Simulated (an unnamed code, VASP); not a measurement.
# Li2O in two plane-wave programs, part 2 of 2

Wanted: the spread between two codes on one cell, functional and k mesh. The cell is taken from a series of VASP runs on this material, whose earlier steps may have relaxed, scaled or displaced it; both programs get it as it stands.

VASP 6.6.1 and the unnamed code.

So far. Step 4 (Side by side): The walks stopped with 0.04 GPa left in the unnamed code and 0.03 GPa in VASP; each walk ends within a tolerance, so the volume difference is uncertain by about these residues over the bulk modulus, most in soft cells.

## Step 6: VASP: band structure, r2SCAN-EpsX with an exact-exchange share of 0.342

Level of this step: r2SCAN-EpsX, exact-exchange share 1/2.927; plane waves and PAW (O, Li_sv) (VASP).

The same cell, functional, mesh and smearing now go to VASP, with its own data sets and cutoff.

The run reads the wave functions of an earlier VASP run, which isn't shown here.

Contents of INCAR:

```
SYSTEM = Li2O
PREC = Accurate
ENCUT = 580
EDIFF = 1E-06
NELM = 100
ISMEAR = 0
SIGMA = 0.03
LREAL = .FALSE.
ALGO = Normal
LHFCALC = .TRUE.
AEXX = 0.342
METAGGA = R2SCAN
LASPH = .TRUE.
NBANDS = 12
PRECFOCK = Fast
HFRCUT = -1
LORBIT = 11
LWAVE = .FALSE.
LCHARG = .FALSE.
KPAR = 4
```

Contents of POSCAR:

```
Li2O
1.0
    0.0000000000      2.3100000000      2.3100000000
    2.3100000000      0.0000000000      2.3100000000
    2.3100000000      2.3100000000      0.0000000000
O Li
1 2
Direct
    0.0000000000      0.0000000000      0.0000000000
    0.7500000000      0.7500000000      0.7500000000
    0.2500000000      0.2500000000      0.2500000000
```

Contents of KPOINTS:

```
Automatic mesh
0
Gamma
5 5 5
0 0 0
```

Contents of KPOINTS_OPT:

```
Line mode
10
Line-mode
Reciprocal
  0.00000000   0.00000000   0.00000000 GAMMA
  0.50000000   0.00000000   0.50000000 X

  0.50000000   0.00000000   0.50000000 X
  0.50000000   0.25000000   0.75000000 W

  0.50000000   0.25000000   0.75000000 W
  0.37500000   0.37500000   0.75000000 K

  0.37500000   0.37500000   0.75000000 K
  0.00000000   0.00000000   0.00000000 GAMMA

  0.00000000   0.00000000   0.00000000 GAMMA
  0.50000000   0.50000000   0.50000000 L

  0.50000000   0.50000000   0.50000000 L
  0.62500000   0.25000000   0.62500000 U

  0.62500000   0.25000000   0.62500000 U
  0.50000000   0.25000000   0.75000000 W

  0.50000000   0.25000000   0.75000000 W
  0.50000000   0.50000000   0.50000000 L

  0.50000000   0.50000000   0.50000000 L
  0.37500000   0.37500000   0.75000000 K

  0.62500000   0.25000000   0.62500000 U
  0.50000000   0.00000000   0.50000000 X
```

Potentials, in the order of the species: O and Li_sv (PBE family, release 64).

Launch:

```bash
mpirun -np 4 vasp_std
```

Numbers of over 12 decimals in the logs are rounded to 6 here.

What it wrote:

```text
[banner, memory and clock lines left out]
running    4 mpi-ranks, on    1 nodes
[...]
|                                                                             |
|               ----> ADVICE to this user running VASP <----                  |
|                                                                             |
|     You enforced a specific xc type in the INCAR file but a different       |
|     [... a line on the potential file left out ...]
|     I HOPE YOU KNOW WHAT YOU ARE DOING!                                     |
|                                                                             |

 LDA part: xc-table for (None), standard interpolation
 found WAVECAR, reading the header
 POSCAR, INCAR and KPOINTS ok, starting setup
[...]
HFRCUT set to (new)   9.027395
 reading WAVECAR
 the WAVECAR file was read successfully
 initial charge from wavefunction
 entering main loop
       N       E                     dE             d eps       ncg     rms          rms(c)
[...]
DAV:  17    -0.204311186026E+02   -0.12274E-05   -0.72888E-09   120   0.841E-04    0.191E-04
DAV:  18    -0.204311193104E+02   -0.70778E-06   -0.36941E-09   120   0.571E-04
   1 F= -.20431119E+02 E0= -.20431119E+02  d E =-.344518E-19
 Start KPOINTS_OPT (optional k-point list driver)
k-point batch [1-10\100]
       N       E                     dE             ncg
DAV:   1    -0.164500451514E+04   -0.43222E+04      240
DAV:   2    -0.235647261594E+04   -0.71147E+03      292
DAV:   3    -0.242147278425E+04   -0.65000E+02      404
DAV:   4    -0.242387025220E+04   -0.23975E+01      316
DAV:   5    -0.242389769308E+04   -0.27441E-01      312
DAV:   6    -0.242389806343E+04   -0.37035E-03      316
DAV:   7    -0.242389806714E+04   -0.37162E-05      284
DAV:   8    -0.242389806719E+04   -0.43965E-07      208
[...]
k-point batch [91-100\100]
       N       E                     dE             ncg
DAV:   1    -0.175767119171E+04   -0.72872E+04      240
DAV:   2    -0.239182895587E+04   -0.63416E+03      280
DAV:   3    -0.246625289269E+04   -0.74424E+02      456
DAV:   4    -0.246732419694E+04   -0.10713E+01      284
DAV:   5    -0.246733290500E+04   -0.87081E-02      280
DAV:   6    -0.246733300623E+04   -0.10124E-03      296
DAV:   7    -0.246733300807E+04   -0.18318E-05      304
DAV:   8    -0.246733300810E+04   -0.29450E-07      236
```

From OUTCAR (step 6):

```text
 POSITION                                       TOTAL-FORCE (eV/Angst)
 -----------------------------------------------------------------------------------
      0.00000      0.00000      0.00000        -0.000000      0.000000     -0.000000
      3.46500      3.46500      3.46500        -0.000000     -0.000000     -0.000000
      1.15500      1.15500      1.15500         0.000000      0.000000      0.000000
 -----------------------------------------------------------------------------------
    total drift:                                0.000000      0.000000      0.000000

  FREE ENERGIE OF THE ION-ELECTRON SYSTEM (eV)
  ---------------------------------------------------
  free  energy   TOTEN  =       -20.4311193104 eV

  energy  without entropy=      -20.4311193104  energy(sigma->0) =      -20.43111931

[... 3 further parts left out ...]
[key lines of the parts left out:]
E-fermi :  -0.9167
```

## Step 7: Comparison

What differs besides the data sets and the points named for the pairs above, as far as they apply: exact exchange at q = 0 is treated differently, which shows on coarse meshes; VASP keeps PBE cores, the unnamed code makes them for the functional; the cutoff is 500 eV in the unnamed code and 580 eV in VASP; VASP takes a coarser grid for exact exchange (PRECFOCK = Fast). Total energies have different zeros and are not compared.

The two programs side by side:

```
                     quantity  unnamed  VASP  difference
gap over the path points (eV)   8.537  8.528      +0.009
```

Levels at points of the path, from each program's valence-band top (eV; 3 filled, then empty):

```
k (reciprocal lattice)                        unnamed                           VASP
     0.000 0.000 0.000      0.00 0.00 0.00 8.88 16.20      0.00 0.00 0.00 8.94 16.27
     0.500 0.000 0.500   -1.84 -1.50 -1.50 8.54 18.16   -1.81 -1.49 -1.49 8.53 18.21
     0.500 0.222 0.722  -1.89 -1.70 -1.64 10.74 14.77  -1.89 -1.68 -1.62 10.73 14.81
     0.403 0.347 0.750  -2.14 -1.72 -1.22 10.28 15.76  -2.13 -1.70 -1.21 10.27 15.81
     0.125 0.125 0.250   -1.09 -0.46 -0.09 9.94 16.05   -1.08 -0.45 -0.09 9.99 16.11
     0.278 0.278 0.278  -1.93 -0.30 -0.30 10.76 15.87  -1.92 -0.30 -0.30 10.80 15.94
     0.556 0.389 0.556  -2.82 -0.92 -0.71 12.12 14.41  -2.80 -0.91 -0.70 12.12 14.49
     0.583 0.250 0.667  -2.12 -1.72 -1.26 10.36 15.56  -2.11 -1.70 -1.26 10.35 15.61
     0.500 0.306 0.694  -2.23 -1.55 -1.34 11.04 14.60  -2.22 -1.53 -1.33 11.03 14.64
     0.486 0.486 0.528  -3.02 -0.52 -0.51 13.15 13.95  -3.00 -0.52 -0.50 13.16 14.04
```

Among the levels compared at these points, filled levels agree within 30 meV and empty ones within 94 meV.

## Step 8: Results

| Property | Result |
| --- | --- |
| difference in volume (relaxation of cell and atoms, LDA) | 0.55 % |
| difference in gap over the path points (band structure, r2SCAN-EpsX with an exact-exchange share of 0.342) | 0.0091 eV |

The difference in volume is 0.55 % (relaxation of cell and atoms, LDA), within the 1.2 % picked in this series as the mark of a large difference, as far as the stopping tolerances let one tell. Such differences can come from data sets, numerical settings and the points named under the comparisons, not from the functional's error against experiment.

[Lines on the potential files, build, host, timing and source positions are cut from VASP's logs without a mark.]

[Logs are printed without paths, hosts, clocks, repeated set-up lines and the standing remarks that a program may print on its own settings, such as how far it seeks lower states.]

[Hosts, paths, dates, database ids (printed as entryN), source tags and the programs' standing remarks are cut or masked in the printed files.]
